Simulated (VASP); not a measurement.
## PmSe under changes of volume

One of the cells (26.467 Å³/atom); the others are scaled copies at fixed shape and fractional positions:

```
CELL_PARAMETERS angstrom
0.00000 2.98015 2.98015
2.98015 0.00000 2.98015
2.98015 2.98015 0.00000
ATOMIC_POSITIONS crystal
Pm 0.00000 0.00000 0.00000
Se 0.50000 0.50000 0.50000
```

The cell comes from a database or a generator and needn't be the stable form of this composition.

| Quantity | Value |
| --- | --- |
| Program | VASP 6.6.1 |
| Functional | r2SCAN |
| Potentials or basis | VASP PAW PBE potentials, release 64 (Pm, Se) |
| Cutoff | 520 eV |
| k mesh | 8 × 8 × 8 |
| Occupations | fermi-dirac, width 0.05 eV |
| Spin | collinear spin, ferromagnetic start |
| Starting moments | [4.0, 0.0] μB |

| volume (Å³/atom) | energy over the lowest point (meV/atom) | pressure (GPa) | moment (μB per cell) |
| --- | --- | --- | --- |
| 24.392 | 79.16 | 8.9 | 4.71 |
| 24.911 | ? | ? | ? |
| 25.430 | 34.12 | 5.2 | 4.76 |
| 26.467 | 8.99 | 2.6 | 4.80 |
| 26.986 | 2.67 | 1.4 | 4.82 |
| 27.505 | 0.00 | 0.4 | 4.84 |

Question: What does the run at 24.911 Å³/atom give?

Answer: Energy over the lowest point 53.84 meV/atom; pressure 7.0 GPa; moment 4.73 μB per cell.

Worked out: A Birch-Murnaghan fit of order 3 (a polynomial in V^(-2/3)) to the other rows has its minimum at 27.66 Å³/atom, just outside them, with B0 = V·E''(V) = 52 GPa and B' = 4.4. It gives 53.89 meV/atom at 24.911 Å³/atom, against the run's 53.84, and -dE/dV = 6.9 GPa, against 7.0. A straight line through the other rows of the moment, of slope 0.0414 μB per Å³/atom, gives 4.73 μB, against the run's 4.73.

Energies are extrapolated to zero smearing.

Caveats: the magnetic or orbital state may not be the lowest; the PAW data sets were made with another functional, which shifts forces and pressure a little; without U or exact exchange the f levels are misplaced, which can close gaps and shift moments and volumes.

Time and hardware: 6 timed runs behind this (r2SCAN equation of state; inputs of 2 atoms) took 1.9 to 2.1 min of wall time each (median 2 min), on one MPI rank of Intel Xeon Platinum 8559C (Emerald Rapids). Launch command: `mpirun -np 1 vasp_std > vasp.out`. The hosts were shared with other jobs.
